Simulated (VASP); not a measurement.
# TiBe2 (Fd-3m) in VASP: a series of runs

The runs below take TiBe2 through single point, with PBEsol.

All numbers are computed with VASP 6.6.1; they aren't measurements. Logs are shortened: lines on timing, memory, paths and dates and some standing lists are left out, and cuts for length are marked.

## 1. The cell of the first run

It takes space group Fd-3m (No. 227, cubic). Conventional cell: a = 5.928 Å, b = 5.928 Å, c = 5.928 Å, α = 90.00°, β = 90.00°, γ = 90.00°. Within 3.2 Å of Ti (site symmetry -43m) lie 12 Be at 2.46 Å and 4 Ti at 2.57 Å. Be (site symmetry -3m) has 6 Be at 2.10 Å and 6 Ti at 2.46 Å within 2.8 Å.

## 2. Single point, PBEsol

Input file INCAR:

```
SYSTEM = TiBe2
PREC = Accurate
ENCUT = 520
EDIFF = 1E-7
ISMEAR = 1
SIGMA = 0.1
LREAL = .FALSE.
LASPH = .TRUE.
NELM = 80
ALGO = Normal
ISIF = 2
LWAVE = .FALSE.
LCHARG = .FALSE.
GGA = PS
NBANDS = 25
```

Input file KPOINTS:

```
Automatic mesh
0
G
  7 7 7
  0 0 0
```

Input file POSCAR:

```
TiBe2
1.0
    0.0000000000      2.9640029776      2.9640029776
    2.9640029776      0.0000000000      2.9640029776
    2.9640029776      2.9640029776      0.0000000000
Ti Be
2 4
Direct
    0.2500000000      0.2500000000      0.2500000000
    0.0000000000      0.0000000000      0.0000000000
    0.6250000000      0.1250000000      0.6250000000
    0.6250000000      0.6250000000      0.1250000000
    0.1250000000      0.6250000000      0.6250000000
    0.6250000000      0.6250000000      0.6250000000
```

Potentials or basis: VASP PAW PBE potentials, release 64 (Ti_sv, Be).

Command:

```
cat potpaw_PBE.64/Ti_sv/POTCAR potpaw_PBE.64/Be/POTCAR > POTCAR
mpirun -np 1 vasp_std > vasp.out
```

OUTCAR:

```text
SYSTEM = TiBe2
   PREC = Accurate
   ENCUT = 520
   EDIFF = 1E-7
   ISMEAR = 1
   LREAL = .FALSE.
   LASPH = .TRUE.
   NELM = 80
   ISIF = 2
   GGA = PS

 ion  position               nearest neighbor table
   1  0.250  0.250  0.250-   3 2.46   4 2.46   5 2.46   3 2.46   5 2.46   6 2.46   4 2.46   5 2.46
                             6 2.46   3 2.46   4 2.46   6 2.46   2 2.57   2 2.57   2 2.57   2 2.57
   2  0.000  0.000  0.000-   3 2.46   4 2.46   6 2.46   4 2.46   5 2.46   6 2.46   3 2.46   5 2.46
                             6 2.46   3 2.46   4 2.46   5 2.46   1 2.57   1 2.57   1 2.57   1 2.57
   3  0.625  0.125  0.625-   6 2.10   4 2.10   4 2.10   5 2.10   6 2.10   5 2.10   1 2.46   1 2.46
                             2 2.46   1 2.46   2 2.46   2 2.46
   4  0.625  0.625  0.125-   6 2.10   3 2.10   5 2.10   6 2.10   3 2.10   5 2.10   1 2.46   2 2.46
                             2 2.46   1 2.46   2 2.46   1 2.46
   5  0.125  0.625  0.625-   6 2.10   4 2.10   3 2.10   3 2.10   4 2.10   6 2.10   1 2.46   2 2.46
                             1 2.46   2 2.46   1 2.46   2 2.46
   6  0.625  0.625  0.625-   3 2.10   4 2.10   5 2.10   4 2.10   3 2.10   5 2.10   2 2.46   1 2.46
                             2 2.46   1 2.46   2 2.46   1 2.46

  LATTYP: Found a face centered cubic cell.
 ALAT       =     5.9280059552

  Lattice vectors:

 A1 = (   0.0000000000,   2.9640029776,   2.9640029776)
 A2 = (   2.9640029776,   0.0000000000,   2.9640029776)
 A3 = (   2.9640029776,   2.9640029776,   0.0000000000)

Analysis of symmetry for initial positions (statically):
=====================================================================
 Subroutine PRICEL returns:
 Original cell was already a primitive cell.

 Routine SETGRP: Setting up the symmetry group for a
 face centered cubic supercell.

 Subroutine GETGRP returns: Found 48 space group operations
 (whereof 24 operations were pure point group operations)
 out of a pool of 48 trial point group operations.

The static configuration has the point symmetry T_d .
 The point group associated with its full space group is O_h .

Analysis of symmetry for dynamics (positions and initial velocities):
=====================================================================
 Subroutine PRICEL returns:
 Original cell was already a primitive cell.

 Routine SETGRP: Setting up the symmetry group for a
 face centered cubic supercell.

 Subroutine GETGRP returns: Found 48 space group operations
 (whereof 24 operations were pure point group operations)
 out of a pool of 48 trial point group operations.

The dynamic configuration has the point symmetry T_d .
 The point group associated with its full space group is O_h .

[... 107 lines left out ...]
   ISIF   =      2    stress and relaxation
   ISYM   =      2    0-nonsym 1-usesym 2-fastsym
   POTIM  = 0.5000    time-step for ionic-motion
   TEBEG  =    0.0;   TEEND  =   0.0 temperature during run
   PSTRESS=    0.0 pullay stress
   NELECT =      32.0000    total number of electrons
   NUPDOWN=      -1.0000    fix difference up-down
   EMIN   =  10.00;   EMAX   =-10.00  energy-range for DOS
   EFERMI =   0.00;   METHOD = LEGACY
   ISMEAR =     1;   SIGMA  =   0.10  broadening in eV -4-tet -1-fermi 0-gaus
   EFERMI_NEDOS =   21; number of points for ismear=-14 and -15
   IALGO  =     38    algorithm
   IMIX   =      4    mixing-type and parameters
     AMIX     =   0.40;   BMIX     =  1.00
     AMIX_MAG =   1.60;   BMIX_MAG =  1.00
  volume/ion in A,a.u.               =       8.68        58.57
  Fermi-wavevector in a.u.,A,eV,Ry     =   1.391777  2.630076 26.355057  1.937042
  Thomas-Fermi vector in A             =   2.515583
   LORBIT       =      0    0 simple, 1 ext, 2 COOP (PROOUT), +10 PAW based schemes
   GGA     = PS    functional components
   LHFCALC =     F    Hartree Fock is set to
   AEXX    =    0.0000 exact exchange contribution
   IVDW    =     0    specifies the selected vdW correction
   LEPSILON=     F    determine dielectric tensor
   LRPA    =     F    only Hartree local field effects (RPA)
 non-spin polarized calculation
 Methfessel and Paxton  Order N= 1 SIGMA  =   0.10
  energy-cutoff  :      520.00
  volume of cell :       52.08
 maximum number of plane-waves:      1418
   NGX = 15   NGY = 15   NGZ = 15

 number of electron      32.0000004 magnetization

 Free energy of the ion-electron system (eV)
  ---------------------------------------------------
  ext. energy  EPLUGINS =         0.00000000
  ---------------------------------------------------
  free energy    TOTEN  =       -32.33288111 eV

  energy without entropy =      -32.33390289  energy(sigma->0) =      -32.33322170

 E-fermi :   9.1919     XC(G=0): -12.1951

 val. band max:        9.1776689408   @ k =  -0.4286   0.2857   0.0000
 cond. band min:       9.2024062312   @ k =   0.4286   0.1429   0.0000
 fundamental gap:      0.0247372903
 Fermi energy:         9.1919380877

 k-point     1 :       0.0000    0.0000    0.0000
  band No.  band energies     occupation
      1     -46.4886      2.00000
      2     -46.1483      2.00000
      3     -23.0448      2.00000
      4     -23.0448      2.00000
      5     -23.0448      2.00000
      6     -22.5157      2.00000
[... 549 lines left out ...]
     24      14.6121      0.00000
     25      17.2993      0.00000

------------------------ aborting loop because EDIFF is reached ----------------------------------------

  FORCE on cell =-STRESS in cart. coord.  units (eV):
  Direction    XX          YY          ZZ          XY          YZ          ZX
  --------------------------------------------------------------------------------------
  -------------------------------------------------------------------------------------
  Total       13.0045556     13.0045556     13.0045556      0.0000000      0.0000000      0.0000000
  in kB      400.0738779    400.0738779    400.0738779      0.0000000      0.0000000      0.0000000
  external PRESSURE =     400.0738779 kB  Pullay stress =       0.0000000 kB

 VOLUME and BASIS-vectors are now :
 -----------------------------------------------------------------------------
  energy-cutoff  :      520.00
  volume of cell :       52.08
      direct lattice vectors                 reciprocal lattice vectors
     0.000000000  2.964002978  2.964002978    -0.168690789  0.168690789  0.168690789
     2.964002978  0.000000000  2.964002978     0.168690789 -0.168690789  0.168690789
     2.964002978  2.964002978  0.000000000     0.168690789  0.168690789 -0.168690789

 POSITION                                       TOTAL-FORCE (eV/Angst)
 -----------------------------------------------------------------------------------
      1.48200      1.48200      1.48200        -0.000000     -0.000000     -0.000000
      0.00000      0.00000      0.00000         0.000000      0.000000      0.000000
      2.22300      3.70500      2.22300         0.000000      0.000000     -0.000000
      2.22300      2.22300      3.70500         0.000000      0.000000     -0.000000
      3.70500      2.22300      2.22300         0.000000      0.000000     -0.000000
      3.70500      3.70500      3.70500         0.000000      0.000000     -0.000000
 -----------------------------------------------------------------------------------
    total drift:                               -0.000000      0.000000      0.000000

  FREE ENERGIE OF THE ION-ELECTRON SYSTEM (eV)
  ---------------------------------------------------
  free  energy   TOTEN  =       -32.3328811136 eV

  energy  without entropy=      -32.3339028861  energy(sigma->0) =      -32.33322170
```

stdout:

```text
POSCAR found type information on POSCAR TiBe
 POSCAR found :  2 types and       6 ions
 scaLAPACK will be used
 -----------------------------------------------------------------------------
|                                                                             |
|                                                                             |
|     You enforced a specific xc type in the INCAR file but a different       |
|     I HOPE YOU KNOW WHAT YOU ARE DOING!                                     |
|                                                                             |
 -----------------------------------------------------------------------------

 LDA part: xc-table for (Slater+PW92), standard interpolation
 POSCAR, INCAR and KPOINTS ok, starting setup
 FFT: planning ... GRIDC
 FFT: planning ... GRID_SOFT
 FFT: planning ... GRID
 WAVECAR not read
 entering main loop
```

Wall time 13 s (1 thread of Intel Xeon 6975P-C (Granite Rapids), shared host); peak memory 0.18 GiB.

Results:

```yaml
Free_energy: -32.3329 eV
Pressure: 40.0 GPa
Band_gap_on_the_k_mesh: zero (bands 16 and 17 overlap by 1.06 eV)
```

Caveat: the cell stands under pressure; the PAW data sets were made with another functional, which shifts forces and pressure a little.

## 3. Single point, PBEsol

This run uses another cell than the first one, of 9.05 Å³/atom.

Input file INCAR:

```
ALGO = Normal
EDIFF = 1E-6
ENCUT = 520
GGA = PS
ISIF = 2
ISMEAR = 1
LASPH = T
LCHARG = F
LREAL = F
LWAVE = F
NBANDS = 25
NELM = 100
PREC = Accurate
SIGMA = 0.1
```

Input file KPOINTS:

```
k-points
0
Gamma
  7 7 7
```

POSCAR, as its differences from that of step 2:

```diff
@@ -2,5 +2,5 @@
 1.0
-    0.0000000000      2.9640029776      2.9640029776
-    2.9640029776      0.0000000000      2.9640029776
-    2.9640029776      2.9640029776      0.0000000000
+    0.0000000000      3.0060120631      3.0060120631
+    3.0060120631      0.0000000000      3.0060120631
+    3.0060120631      3.0060120631      0.0000000000
 Ti Be
```

Potentials or basis: VASP PAW PBE potentials, release 64 (Ti_sv, Be).

Command:

```
cat potpaw_PBE.64/Ti_sv/POTCAR potpaw_PBE.64/Be/POTCAR > POTCAR
mpirun -np 1 vasp_std > vasp.out
```

OUTCAR:

```text
EDIFF = 1E-6
   ENCUT = 520
   GGA = PS
   ISIF = 2
   ISMEAR = 1
   LASPH = T
   LREAL = F
   NELM = 100
   PREC = Accurate

 ion  position               nearest neighbor table
   1  0.250  0.250  0.250-   3 2.49   4 2.49   5 2.49   3 2.49   5 2.49   6 2.49   4 2.49   5 2.49
                             6 2.49   3 2.49   4 2.49   6 2.49   2 2.60   2 2.60   2 2.60   2 2.60
   2  0.000  0.000  0.000-   3 2.49   4 2.49   6 2.49   4 2.49   5 2.49   6 2.49   3 2.49   5 2.49
                             6 2.49   3 2.49   4 2.49   5 2.49   1 2.60   1 2.60   1 2.60   1 2.60
   3  0.625  0.125  0.625-   6 2.13   4 2.13   4 2.13   5 2.13   6 2.13   5 2.13   1 2.49   1 2.49
                             2 2.49   1 2.49   2 2.49   2 2.49
   4  0.625  0.625  0.125-   6 2.13   3 2.13   5 2.13   6 2.13   3 2.13   5 2.13   1 2.49   2 2.49
                             2 2.49   1 2.49   2 2.49   1 2.49
   5  0.125  0.625  0.625-   6 2.13   4 2.13   3 2.13   3 2.13   4 2.13   6 2.13   1 2.49   2 2.49
                             1 2.49   2 2.49   1 2.49   2 2.49
   6  0.625  0.625  0.625-   3 2.13   4 2.13   5 2.13   4 2.13   3 2.13   5 2.13   2 2.49   1 2.49
                             2 2.49   1 2.49   2 2.49   1 2.49

  LATTYP: Found a face centered cubic cell.
 ALAT       =     6.0120241262

[... 190 lines left out ...]
 Fermi energy:         8.7526668451

 k-point     1 :       0.0000    0.0000    0.0000
  band No.  band energies     occupation
      1     -47.0036      2.00000
      2     -46.7112      2.00000
      3     -23.5371      2.00000
      4     -23.5371      2.00000
      5     -23.5371      2.00000
      6     -23.0648      2.00000
[... 549 lines left out ...]
     24      13.9500      0.00000
     25      16.5835      0.00000

------------------------ aborting loop because EDIFF is reached ----------------------------------------

  FORCE on cell =-STRESS in cart. coord.  units (eV):
  Direction    XX          YY          ZZ          XY          YZ          ZX
  --------------------------------------------------------------------------------------
  -------------------------------------------------------------------------------------
  Total       10.1845232     10.1845232     10.1845232      0.0000000      0.0000000      0.0000000
  in kB      300.3648653    300.3648653    300.3648653      0.0000000      0.0000000      0.0000000
  external PRESSURE =     300.3648653 kB  Pullay stress =       0.0000000 kB

 VOLUME and BASIS-vectors are now :
 -----------------------------------------------------------------------------
  energy-cutoff  :      520.00
  volume of cell :       54.33
      direct lattice vectors                 reciprocal lattice vectors
     0.000000000  3.006012063  3.006012063    -0.166333331  0.166333331  0.166333331
     3.006012063  0.000000000  3.006012063     0.166333331 -0.166333331  0.166333331
     3.006012063  3.006012063  0.000000000     0.166333331  0.166333331 -0.166333331

 POSITION                                       TOTAL-FORCE (eV/Angst)
 -----------------------------------------------------------------------------------
      1.50301      1.50301      1.50301        -0.000000     -0.000000     -0.000000
      0.00000      0.00000      0.00000         0.000000      0.000000      0.000000
      2.25451      3.75752      2.25451         0.000000     -0.000000      0.000000
      2.25451      2.25451      3.75752         0.000000     -0.000000      0.000000
      3.75752      2.25451      2.25451         0.000000     -0.000000      0.000000
      3.75752      3.75752      3.75752         0.000000     -0.000000      0.000000
 -----------------------------------------------------------------------------------
    total drift:                               -0.000000      0.000000      0.000000

  FREE ENERGIE OF THE ION-ELECTRON SYSTEM (eV)
  ---------------------------------------------------
  free  energy   TOTEN  =       -32.8229570766 eV

  energy  without entropy=      -32.8249805803  energy(sigma->0) =      -32.82363158
```

Run time: 13 s. Hardware: 1 thread of Intel Xeon 6975P-C (Granite Rapids), shared host; peak memory 0.18 GiB.

What came out:

```yaml
Free_energy: -32.8230 eV
Pressure: 30.0 GPa
Band_gap_on_the_k_mesh: zero (bands 16 and 17 overlap by 1.02 eV)
```

Caveat: the cell stands under pressure; the PAW data sets were made with another functional, which shifts forces and pressure a little.
